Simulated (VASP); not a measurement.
Set up this calculation in VASP 6.6.1, as the native input.

```
Task                   : single point
Functional             : PBEsol
Potentials or basis    : VASP PAW PBE potentials, release 64 (Hg, Pd)
Cutoff                 : 500 eV
k mesh                 : 6 × 6 × 6
Occupations            : gaussian, width 0.1 eV
Spin                   : no spin polarisation
Dipole correction      : no
Further INCAR settings : ALGO = Normal; EDIFF = 1e-06; NBANDS = 18
```

The structure of HgPd lies in POSCAR:

```
HgPd
1.0
    3.0260000000      0.0000000000      0.0000000000
    0.0000000000      3.0260000000      0.0000000000
    0.0000000000      0.0000000000      3.7020000000
Hg Pd
1 1
Direct
    0.0000000000      0.0000000000      0.0000000000
    0.5000000000      0.5000000000      0.5000000000
```

One way to write it, as run:

INCAR

```
  PREC = Accurate
  ENCUT = 500
  EDIFF = 1E-6
  ISMEAR = 0
  SIGMA = 0.1
  LREAL = False
  LASPH = True
  NELM = 120
  ALGO = Normal
  ISIF = 2
  LWAVE = False
  LCHARG = False
  GGA = PS
  NBANDS = 18
  GGA_COMPAT = False
```

KPOINTS

```
regular mesh
0
Gamma
  6 6 6
```

Potentials or basis: VASP PAW PBE potentials, release 64 (Hg, Pd).

The run is started by

```bash
$ cat potpaw_PBE.64/Hg/POTCAR potpaw_PBE.64/Pd/POTCAR > POTCAR
$ mpirun -np 1 vasp_std > vasp.out
```

It gave:

```json
{"Pressure": "1.3 GPa", "Band gap on the k mesh": "zero (bands 11 and 12 overlap by 3.61 eV)"}
```

Caveat: the PAW data sets were made with another functional, which shifts forces and pressure a little; spin-orbit coupling is left out, which moves the levels of the heavy elements.

Run time: 27 s on 1 thread of Intel Xeon 8259CL, with other jobs on the host, peak memory 0.16 GiB.
